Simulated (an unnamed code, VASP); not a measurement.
# Cross-check of Cu2O (Cuprite) between VASP and the unnamed code

Aim: how closely do two programs agree when they are given the same cell, functional and k mesh? The cell is taken from a series of VASP runs on this material, whose earlier steps may have relaxed, scaled or displaced it; both programs get it as it stands.

Main program and level: unnamed code; plane waves, with VASP 6.6.1 beside it; band structure at PBEsol and single point at PBEsol.

## Step 1: Starting point

Symmetry: Pn-3m, No. 224, cubic system. Conventional cell: a = 4.233 Å, b = 4.233 Å, c = 4.233 Å, α = 90.00°, β = 90.00°, γ = 90.00°. Nearest to Cu lie 2 O at 1.83 Å. O has 4 Cu at 1.83 Å nearest. Farther neighbours and most contacts between anions are not listed.

## Step 2: unnamed code: band structure, PBEsol

The unnamed code runs on its default PAW (the set named soft_2) files.

The same path points are solved in both programs, so levels can be compared one by one.

Input file input.yaml:

```yaml
crystal:
  lattice:
    - [4.2328119204, 0.0, 0.0]
    - [0.0, 4.2328119204, 0.0]
    - [0.0, 0.0, 4.2328119204]
  atoms:
    - { symbol: Cu, position: [0.25, 0.25, 0.25] }
    - { symbol: Cu, position: [0.25, 0.75, 0.75] }
    - { symbol: Cu, position: [0.75, 0.75, 0.25] }
    - { symbol: Cu, position: [0.75, 0.25, 0.75] }
    - { symbol: O, position: [0.0, 0.0, 0.0] }
    - { symbol: O, position: [0.5, 0.5, 0.5] }
hamiltonian:
  xc: pbesol
  pseudopotentials: { kind: paw }
kpoints:
  mp_grid: { grid: [5, 5, 5] }
  band_path:
    path:
      - [0.0, 0.0, 0.0]
      - [0.0, 0.1, 0.0]
      - [0.0, 0.2, 0.0]
      - [0.0, 0.3, 0.0]
      - [0.0, 0.43333, 0.0]
      - [0.0, 0.5, 0.0]
      - [0.1, 0.5, 0.0]
      - [0.2, 0.5, 0.0]
      - [0.33333, 0.5, 0.0]
      - [0.43333, 0.5, 0.0]
      - [0.5, 0.5, 0.0]
      - [0.36667, 0.36667, 0.0]
      - [0.26667, 0.26667, 0.0]
      - [0.16667, 0.16667, 0.0]
      - [0.06667, 0.06667, 0.0]
      - [0.03333, 0.03333, 0.03333]
      - [0.13333, 0.13333, 0.13333]
      - [0.23333, 0.23333, 0.23333]
      - [0.33333, 0.33333, 0.33333]
      - [0.46667, 0.46667, 0.46667]
      - [0.46667, 0.5, 0.46667]
      - [0.36667, 0.5, 0.36667]
      - [0.23333, 0.5, 0.23333]
      - [0.13333, 0.5, 0.13333]
      - [0.03333, 0.5, 0.03333]
      - [0.5, 0.5, 0.03333]
      - [0.5, 0.5, 0.16667]
      - [0.5, 0.5, 0.26667]
      - [0.5, 0.5, 0.36667]
      - [0.5, 0.5, 0.5]
    npoints: 1
scf:
  occupations: { method: gaussian, width: 0.05 }
  n_extra_bands: 9
output:
  forces: true
  stress: true
  eigenvalues: true
  write_density: true
  write_potential: true
  elf: true
  volumetric_format: npy
```

Started as:

```bash
dft run input.yaml --threads 4 --pin off --max-ram 9216MiB --backend cpu --events-out ev --progress --plain --runs-dir out
```

Numbers of over 12 decimals in the logs are rounded to 6 here.

Log:

```text
scf.n_extra_bands = 9 over 44 filled bands (N_el = 88.0): the run solves 53 bands
Engine: dft, aarch64-unknown-linux-gnu
Pseudopotentials: kind: paw
Pseudopotential: Cu, paw, valence charge 19, recommended cutoff 420 eV (normal), Cu.paw
Pseudopotential: O, paw, valence charge 6, recommended cutoff 420 eV (normal), O.paw
Functional definition: PBEsol
  exchange = pbesol_x
  correlation = pbesol_c
Crystal: 6 atoms, lattice volume = 75.838 Å³
Basis set: ecut = 420 eV, 1503 PW (Γ), exchange–correlation on 60×60×60 points (8 copies of the dense FFT grid, shifted against one another)
Bands: 53, of which v1, the nominal top of the filled ones, is band 44 counted from 1 (43 counted from 0)
Symmetry: 48 space group operations
Space group: Pn-3m (ITA 224), of the structure as read, at distance tolerance 4.2e-5 Å
k-points: 10 of 125
Non-local potential: Cu, projectors of the file, l = 0: 3, l = 1: 2, l = 2: 3, l = 3: 1
Non-local potential: O, projectors of the file, l = 0: 2, l = 1: 2, l = 2: 1
PAW form: soft (Blöchl's): semilocal exchange-correlation on the pseudo side does not see the compensation charge
PAW frozen core: Cu, regenerated for the run's functional, and the local potential with it (the file was generated under x = pbe(κ = 0.804, μ = 0.219515), c = pbe(β = 0.066725))
PAW frozen core: O, regenerated for the run's functional, and the local potential with it (the file was generated under x = pbe(κ = 0.804, μ = 0.219515), c = pbe(β = 0.066725))
PAW one-centre angular grid: Cu, 590 points (default); XC on 64 Gauss nodes
PAW one-centre angular grid: O, 110 points (default); XC on 64 Gauss nodes
Initial density: superposition of atomic densities (neutral atoms: chi_scale 0, normalization atom), corrected by the library's trained network
Initial wavefunctions: pseudopotential atomic-orbital guess
Functional: x = pbesol(κ = 0.804, μ = 0.123457), c = pbesol(β = 0.046)
SCF iter   1: F=—  HF=-27473.987490 eV  |F-HF|=—  |Δ(HF+E_count)|=         —  Δρ=1.98e-2  dr2=1.96e-1  ethr=1.77e-3  ⟨swp⟩=6.0  Hψ=1920  notcnv=0  defer=1
preconditioner: auto → Resta (q_TF=auto, 2.797 Å⁻¹)  ε∞=11.2  [insulator: Δε(μ)=0.537 eV  Ē_g=10.015 eV  σ=0.050 eV  W_gap=1.00  n_scr=26 (ndim 8)  ℏωp=31.9 eV  f_vac=0.020  D(μ)=0.00/eV (n_scr^D=0)  ε∞_Penn≈11.2]
SCF iter   2: F=—  HF=-27473.954990 eV  |F-HF|=—  |Δ(HF+E_count)|=   3.25e-2  Δρ=9.65e-3  dr2=3.65e-2  ethr=2.22e-4  ⟨swp⟩=2.1  Hψ=933  notcnv=0  defer=34
SCF iter   3: F=—  HF=-27473.941359 eV  |F-HF|=—  |Δ(HF+E_count)|=   1.36e-2  Δρ=4.03e-3  dr2=8.26e-3  ethr=4.15e-5  ⟨swp⟩=2.0  Hψ=912  notcnv=0  defer=34
SCF iter   4: F=—  HF=-27473.940068 eV  |F-HF|=—  |Δ(HF+E_count)|=   1.29e-3  Δρ=1.43e-3  dr2=1.32e-3  ethr=9.39e-6  ⟨swp⟩=1.8  Hψ=554  notcnv=0  defer=34
SCF iter   5: F=—  HF=-27473.939896 eV  |F-HF|=—  |Δ(HF+E_count)|=   1.72e-4  Δρ=4.14e-4  dr2=7.31e-5  ethr=1.50e-6  ⟨swp⟩=2.1  Hψ=673  notcnv=0  defer=34
SCF iter   6: F=—  HF=-27473.939775 eV  |F-HF|=—  |Δ(HF+E_count)|=   1.21e-4  Δρ=1.42e-4  dr2=1.10e-5  ethr=8.31e-8  ⟨swp⟩=2.0  Hψ=755  notcnv=0  defer=34
SCF iter   7: F=—  HF=-27473.939774 eV  |F-HF|=—  |Δ(HF+E_count)|=   9.28e-7  Δρ=5.16e-5  dr2=1.51e-6  ethr=1.25e-8  ⟨swp⟩=1.4  Hψ=539  notcnv=0  defer=34
SCF iter   8: F=-27473.939774 eV  HF=-27473.939774 eV  |F-HF|=8.50e-9  |Δ(HF+E_count)|=   1.27e-7  Δρ=4.93e-6  dr2=1.66e-8  ethr=1.14e-10  ⟨swp⟩=10.3  Hψ=3599  notcnv=0
SCF 1 converged in 8 iterations: F = -27473.939774 eV  dr2 = 1.66e-8
  greatest PAW one-centre occupation: 1.000 electrons in one spin orbital (limit 2), on the Cu atom at site 3 (counted from 0), in its partial waves of l = 0
NSCF: frozen V_eff on 30 k-points
SCF converged after 8 iterations
Free energy (F): -27473.939774 eV
Harris-Foulkes:  -27473.939774 eV  (|F-HF|=8.50e-9)
Internal energy: -27473.939774 eV  (E = F + TS)
E sigma→0 (E₀):  -27473.939774 eV
Fermi energy:    11.441936 eV
--- Per-component energies (eV) ---
  E_band       = -1816.430037
  E_kinetic    = 1544.550348
  E_local      = -19598.906126  (includes V_loc(G=0)·N_el)
  E_nonlocal   = 1683.403582
  E_hartree    = 8542.741552
  E_xc         = -494.456691
  E_vxc        = -638.880871  (∫ρ·V_xc dr)
  E_paw        = -6823.228930  (= ΣΔE_a)
  E_vpaw       = -1892.104963  (= ΣTr[D̂ρ^β])
  E_aug_tail   = 0.005778  (compensation charges beyond the density's cutoff)
  E_ewald      = -12328.944673
  E_core_change = 0.895385  (= ΣΔE_core)
  E_smearing   = -0.000000  (= −TS)
  E_closure    = -0.000000  (closes the sum)
  Σ components = -27473.939774   (vs F -27473.939774, Δ=0.00e0)
--- Forces (eV/Å), atoms counted from 1 ---
  atom   1  Cu     0.00000000    -0.00000000    -0.00000000
  atom   2  Cu     0.00000000    -0.00000000     0.00000000
  atom   3  Cu     0.00000000    -0.00000000     0.00000000
  atom   4  Cu     0.00000000    -0.00000000    -0.00000000
  atom   5  O      0.00000000     0.00000000     0.00000000
  atom   6  O      0.00000000     0.00000000     0.00000000
  max |Σ_I F_I| component: 1.70e-28 eV/Å
--- Stress (GPa, compression-positive) ---
       -0.893321       0.000000       0.000000
        0.000000      -0.893321       0.000000
        0.000000       0.000000      -0.893321
  P = ⅓ Tr σ = -0.8933 GPa (-8.933 kbar)
--- Band table (eV; the first three rows and the last of 10) ---
  k-point 0: bands = [... 40 lower, 9.5730, 11.1680, 11.1680, 11.1680, 11.7109, 12.2450, 12.2450, 19.1482, ... 5 higher]
  k-point 1: bands = [... 40 lower, 9.5440, 10.0251, 11.0661, 11.0661, 12.0555, 12.8823, 13.4582, 18.5705, ... 5 higher]
  k-point 2: bands = [... 40 lower, 9.8481, 9.8481, 10.8192, 10.8192, 12.9396, 13.8125, 14.3729, 16.3706, ... 5 higher]
  k-point 9: bands = [... 40 lower, 10.1898, 10.2772, 10.4885, 10.4885, 13.5532, 13.7837, 13.7837, 15.4951, ... 5 higher]
```

It took 1.9 s on 4 threads of Arm Neoverse V1, shared host; peak memory 0.39 GiB; 6.7 s of CPU time.

## Step 3: VASP: band structure, PBEsol

The same cell, functional, mesh and smearing now go to VASP, with its own data sets and cutoff.

Lines of VASP's logs that name or quote its potential files are left out.

Input file INCAR:

```
SYSTEM = Cu2O
PREC = Accurate
ENCUT = 520
EDIFF = 1E-06
NELM = 100
ISMEAR = 0
SIGMA = 0.05
LREAL = .FALSE.
ALGO = Normal
GGA = PS
NBANDS = 44
LASPH = .TRUE.
LORBIT = 11
LWAVE = .FALSE.
LCHARG = .FALSE.
KPAR = 4
```

Input file POSCAR:

```
Cu2O
1.0
    4.2328119204      0.0000000000      0.0000000000
    0.0000000000      4.2328119204      0.0000000000
    0.0000000000      0.0000000000      4.2328119204
Cu O
4 2
Direct
    0.2500000000      0.2500000000      0.2500000000
    0.2500000000      0.7500000000      0.7500000000
    0.7500000000      0.7500000000      0.2500000000
    0.7500000000      0.2500000000      0.7500000000
    0.0000000000      0.0000000000      0.0000000000
    0.5000000000      0.5000000000      0.5000000000
```

Input file KPOINTS:

```
Automatic mesh
0
Gamma
5 5 5
0 0 0
```

Input file KPOINTS_OPT:

```
Line mode
16
Line-mode
Reciprocal
  0.00000000   0.00000000   0.00000000 GAMMA
  0.00000000   0.50000000   0.00000000 X

  0.00000000   0.50000000   0.00000000 X
  0.50000000   0.50000000   0.00000000 M

  0.50000000   0.50000000   0.00000000 M
  0.00000000   0.00000000   0.00000000 GAMMA

  0.00000000   0.00000000   0.00000000 GAMMA
  0.50000000   0.50000000   0.50000000 R

  0.50000000   0.50000000   0.50000000 R
  0.00000000   0.50000000   0.00000000 X

  0.50000000   0.50000000   0.00000000 M
  0.50000000   0.50000000   0.50000000 R
```

The projector-augmented-wave data sets are Cu and O (PBE family, release 64).

Started as:

```bash
mpirun -np 4 vasp_std
```

Log:

```text
[banner, memory and clock lines left out]
running    4 mpi-ranks, on    1 nodes
 distrk:  each k-point on    1 cores,    4 groups
 distr:  one band on    1 cores,    1 groups

 POSCAR found type information on POSCAR CuO
 POSCAR found :  2 types and       6 ions
|                                                                             |
|               ----> ADVICE to this user running VASP <----                  |
|                                                                             |
|     You enforced a specific xc type in the INCAR file but a different       |
|     [... a line on the potential file left out ...]
|     I HOPE YOU KNOW WHAT YOU ARE DOING!                                     |
|                                                                             |

 LDA part: xc-table for (Slater+PW92), standard interpolation
 POSCAR, INCAR and KPOINTS ok, starting setup
 FFT: planning ... GRIDC
 FFT: planning ... GRID_SOFT
 FFT: planning ... GRID
 WAVECAR not read
 entering main loop
       N       E                     dE             d eps       ncg     rms          rms(c)
DAV:   1     0.563877604154E+03    0.56388E+03   -0.23478E+04   892   0.201E+03
DAV:   2     0.686988343462E+02   -0.49518E+03   -0.45314E+03   880   0.411E+02
DAV:   3    -0.300892105323E+02   -0.98788E+02   -0.91873E+02   944   0.193E+02
DAV:   4    -0.362158288656E+02   -0.61266E+01   -0.60372E+01  1180   0.585E+01
DAV:   5    -0.362946519458E+02   -0.78823E-01   -0.78781E-01  1152   0.740E+00    0.194E+01
DAV:   6    -0.339285353430E+02    0.23661E+01   -0.44444E+01  1136   0.123E+02    0.134E+01
DAV:   7    -0.299768813056E+02    0.39517E+01   -0.12781E+01  1188   0.791E+01    0.280E+00
DAV:   8    -0.299953381441E+02   -0.18457E-01   -0.92240E-01  1220   0.586E+00    0.155E+00
DAV:   9    -0.299678224951E+02    0.27516E-01   -0.49524E-02  1132   0.257E+00    0.523E-01
DAV:  10    -0.299636078538E+02    0.42146E-02   -0.17792E-02  1232   0.196E+00    0.167E-01
DAV:  11    -0.299633932223E+02    0.21463E-03   -0.17458E-03  1276   0.488E-01    0.625E-02
DAV:  12    -0.299633277805E+02    0.65442E-04   -0.25850E-04  1168   0.168E-01    0.143E-02
DAV:  13    -0.299633285638E+02   -0.78329E-06   -0.47151E-05  1252   0.867E-02    0.616E-03
DAV:  14    -0.299633282586E+02    0.30515E-06   -0.44257E-06   908   0.308E-02
   1 F= -.29963328E+02 E0= -.29963328E+02  d E =-.798581E-16
 Start KPOINTS_OPT (optional k-point list driver)
k-point batch [1-10\96]
       N       E                     dE             ncg
DAV:   1     0.594317442925E+04    0.28087E+04      904
DAV:   2     0.123180745007E+04   -0.47114E+04      880
DAV:   3     0.385734220465E+03   -0.84607E+03      932
DAV:   4     0.334345882020E+03   -0.51388E+02     1164
DAV:   5     0.333641492622E+03   -0.70439E+00     1088
DAV:   6     0.333625247662E+03   -0.16245E-01     1152
DAV:   7     0.333624812290E+03   -0.43537E-03     1128
DAV:   8     0.333624791453E+03   -0.20837E-04     1040
DAV:   9     0.333624790732E+03   -0.72083E-06      736
[...]
k-point batch [91-96\96]
       N       E                     dE             ncg
DAV:   1     0.114270325035E+05   -0.83230E+04      532
DAV:   2     0.856675334642E+04   -0.28603E+04      528
DAV:   3     0.802751632116E+04   -0.53924E+03      564
DAV:   4     0.799856679560E+04   -0.28950E+02      704
DAV:   5     0.799814217819E+04   -0.42462E+00      640
DAV:   6     0.799813189575E+04   -0.10282E-01      672
DAV:   7     0.799813151288E+04   -0.38287E-03      648
DAV:   8     0.799813149316E+04   -0.19725E-04      580
DAV:   9     0.799813149202E+04   -0.11363E-05      488
DAV:  10     0.799813149191E+04   -0.11202E-06      360
```

Parts of OUTCAR (step 3):

```text
ion  position               nearest neighbor table
   1  0.250  0.250  0.250-   5 1.83   6 1.83
   2  0.250  0.750  0.750-   5 1.83   6 1.83
   3  0.750  0.750  0.250-   5 1.83   6 1.83
   4  0.750  0.250  0.750-   5 1.83   6 1.83
   5  0.000  0.000  0.000-   1 1.83   2 1.83   3 1.83   4 1.83
   6  0.500  0.500  0.500-   1 1.83   2 1.83   3 1.83   4 1.83

  LATTYP: Found a simple cubic cell.
 ALAT       =     4.2328119204

 Subroutine GETGRP returns: Found 48 space group operations
 (whereof 24 operations were pure point group operations)

The static configuration has the point symmetry T_d .
 The point group associated with its full space group is O_h .

 Found     10 irreducible k-points:

   k-points           NKPTS =     10   k-points in BZ     NKDIM =     10   number of bands    NBANDS=     44

   dimension x,y,z NGX =    32 NGY =   32 NGZ =   32
   dimension x,y,z NGXF=    64 NGYF=   64 NGZF=   64

   ENCUT  =  520.0 eV  38.22 Ry    6.18 a.u.   7.87  7.87  7.87*2*pi/ulx,y,z

   NELECT =      56.0000    total number of electrons

 k-points in reciprocal lattice and weights: Automatic mesh
   0.00000000  0.00000000  0.00000000       0.008
   0.20000000  0.00000000  0.00000000       0.048
   0.40000000  0.00000000  0.00000000       0.048
   0.20000000  0.20000000  0.00000000       0.096
   0.40000000  0.20000000  0.00000000       0.192
   0.40000000  0.40000000  0.00000000       0.096
   0.20000000  0.20000000  0.20000000       0.064
   0.40000000  0.20000000  0.20000000       0.192
   0.40000000  0.40000000  0.20000000       0.192
   0.40000000  0.40000000  0.40000000       0.064

 average (electrostatic) potential at core
       1 -65.7637       2 -65.7637       3 -65.7637       4 -65.7637       5 -71.8841
       6 -71.8841

 E-fermi :   5.1067

 k-point     1 :       0.0000    0.0000    0.0000
  band No.  band energies     occupation
    ...
     24       3.2141      2.00000
     25       3.2141      2.00000
     26       4.8264      2.00000
     27       4.8264      2.00000
     28       4.8264      2.00000
     29       5.3754      0.00000
     30       5.9402      0.00000
     31       5.9402      0.00000
     32      12.8456      0.00000
     33      12.8456      0.00000
    ...

 k-point     2 :       0.2000    0.0000    0.0000
  band No.  band energies     occupation
    ...
     24       3.1904      2.00000
     25       3.1904      2.00000
     26       3.6952      2.00000
     27       4.7252      2.00000
     28       4.7252      2.00000
     29       5.7226      0.00000
     30       6.5720      0.00000
     31       7.1394      0.00000
     32      12.2666      0.00000
     33      12.4072      0.00000
    ...

 k-point     3 :       0.4000    0.0000    0.0000
  band No.  band energies     occupation
    ...
     24       3.1012      2.00000
     25       3.5071      2.00000
     26       3.5071      2.00000
     27       4.4794      2.00000
     28       4.4794      2.00000
     29       6.6119      0.00000
     30       7.4894      0.00000
     31       8.0582      0.00000
     32      10.0558      0.00000
     33      12.3628      0.00000
    ...

  Total        0.0107435      0.0107435      0.0107435      0.0000000      0.0000000      0.0000000
  in kB        0.2269702      0.2269702      0.2269702      0.0000000      0.0000000      0.0000000
  external PRESSURE =       0.2269702 kB  Pullay stress =       0.0000000 kB

  energy-cutoff  :      520.00
  volume of cell :       75.84
      direct lattice vectors                 reciprocal lattice vectors
     4.232811920  0.000000000  0.000000000     0.236249571  0.000000000  0.000000000
     0.000000000  4.232811920  0.000000000     0.000000000  0.236249571  0.000000000
     0.000000000  0.000000000  4.232811920     0.000000000  0.000000000  0.236249571

 POSITION                                       TOTAL-FORCE (eV/Angst)
 -----------------------------------------------------------------------------------
      1.05820      1.05820      1.05820        -0.000000     -0.000000      0.000000
      1.05820      3.17461      3.17461        -0.000000      0.000000     -0.000000
      3.17461      3.17461      1.05820         0.000000      0.000000     -0.000000
      3.17461      1.05820      3.17461        -0.000000     -0.000000      0.000000
      0.00000      0.00000      0.00000        -0.000000      0.000000     -0.000000
      2.11641      2.11641      2.11641        -0.000000     -0.000000     -0.000000
 -----------------------------------------------------------------------------------
    total drift:                               -0.000000      0.000000      0.000000

  FREE ENERGIE OF THE ION-ELECTRON SYSTEM (eV)
  ---------------------------------------------------
  free  energy   TOTEN  =       -29.9633282586 eV

  energy  without entropy=      -29.9633282586  energy(sigma->0) =      -29.96332826

 total charge
# of ion       s       p       d       tot
------------------------------------------
    1        0.435   0.344   9.224  10.003
    2        0.435   0.344   9.224  10.003
    3        0.435   0.344   9.224  10.003
    4        0.435   0.344   9.224  10.003
    5        1.539   3.478   0.000   5.016
    6        1.539   3.478   0.000   5.016
--------------------------------------------------
tot          4.818   8.331  36.895  50.043

[... 3 further parts left out ...]
```

This run has no spin polarisation, so a moment on Cu, if there is one, isn't seen.

## Step 4: Side by side

Known differences besides the potentials themselves: the data sets hold 88 valence electrons in the unnamed code (default PAW (the set named soft_2) files) and 56 in VASP; the cutoff is 420 eV in the unnamed code and 520 eV in VASP; the unnamed code makes its cores anew for this functional, VASP keeps those of its PBE data sets. Total energies have different zeros and are not compared.

Both answers:

```
                                        quantity  unnamed  VASP  difference
                                  pressure (GPa)   -0.89   0.02       -0.92
pressure without the unnamed code's Pulay correction (GPa)   -1.30   0.02       -1.33
                   gap over the path points (eV)   0.543  0.549      -0.006
```

Levels at points of the path, from each program's valence-band top (eV; 4 filled, then empty):

```
k (reciprocal lattice)                                 unnamed                                    VASP
     0.000 0.000 0.000     -1.59 0.00 0.00 0.00 0.54 1.08 1.08     -1.61 0.00 0.00 0.00 0.55 1.11 1.11
     0.000 0.100 0.000  -1.61 -0.47 -0.03 -0.03 0.63 1.25 1.58  -1.62 -0.46 -0.03 -0.03 0.64 1.28 1.61
     0.000 0.200 0.000  -1.62 -1.14 -0.10 -0.10 0.89 1.71 2.29  -1.64 -1.13 -0.10 -0.10 0.90 1.75 2.31
     0.000 0.300 0.000  -1.51 -1.51 -0.22 -0.22 1.28 2.38 2.70  -1.51 -1.51 -0.22 -0.22 1.30 2.41 2.72
     0.000 0.433 0.000  -1.27 -1.27 -0.38 -0.38 1.94 2.54 3.51  -1.27 -1.27 -0.38 -0.38 1.96 2.56 3.53
     0.000 0.500 0.000  -1.23 -1.23 -0.41 -0.41 2.27 2.27 4.15  -1.23 -1.23 -0.41 -0.41 2.28 2.28 4.18
     0.100 0.500 0.000  -1.24 -1.24 -0.45 -0.45 2.29 2.29 4.07  -1.24 -1.24 -0.44 -0.44 2.30 2.30 4.10
     0.200 0.500 0.000  -1.27 -1.27 -0.52 -0.52 2.27 2.27 3.92  -1.27 -1.27 -0.52 -0.52 2.29 2.29 3.94
     0.333 0.500 0.000  -1.28 -1.28 -0.62 -0.62 2.07 2.07 3.83  -1.28 -1.28 -0.62 -0.62 2.09 2.09 3.85
     0.433 0.500 0.000  -1.25 -1.25 -0.67 -0.67 1.90 1.90 3.84  -1.25 -1.25 -0.67 -0.67 1.92 1.92 3.86
```

Among the levels compared at these points, filled levels agree within 17 meV and empty ones within 36 meV. The unnamed code's pressure holds a Pulay correction of 0.41 GPa; VASP's holds none.

(Continued in part 2 of 2.)

[Lines on the potential files, build, host, timing and source positions are cut from VASP's logs without a mark.]

[Logs are printed without paths, hosts, clocks, repeated set-up lines and the standing remarks that a program may print on its own settings, such as how far it seeks lower states.]

[Hosts, paths, dates, database ids (printed as entryN), source tags and the programs' standing remarks are cut or masked in the printed files.]
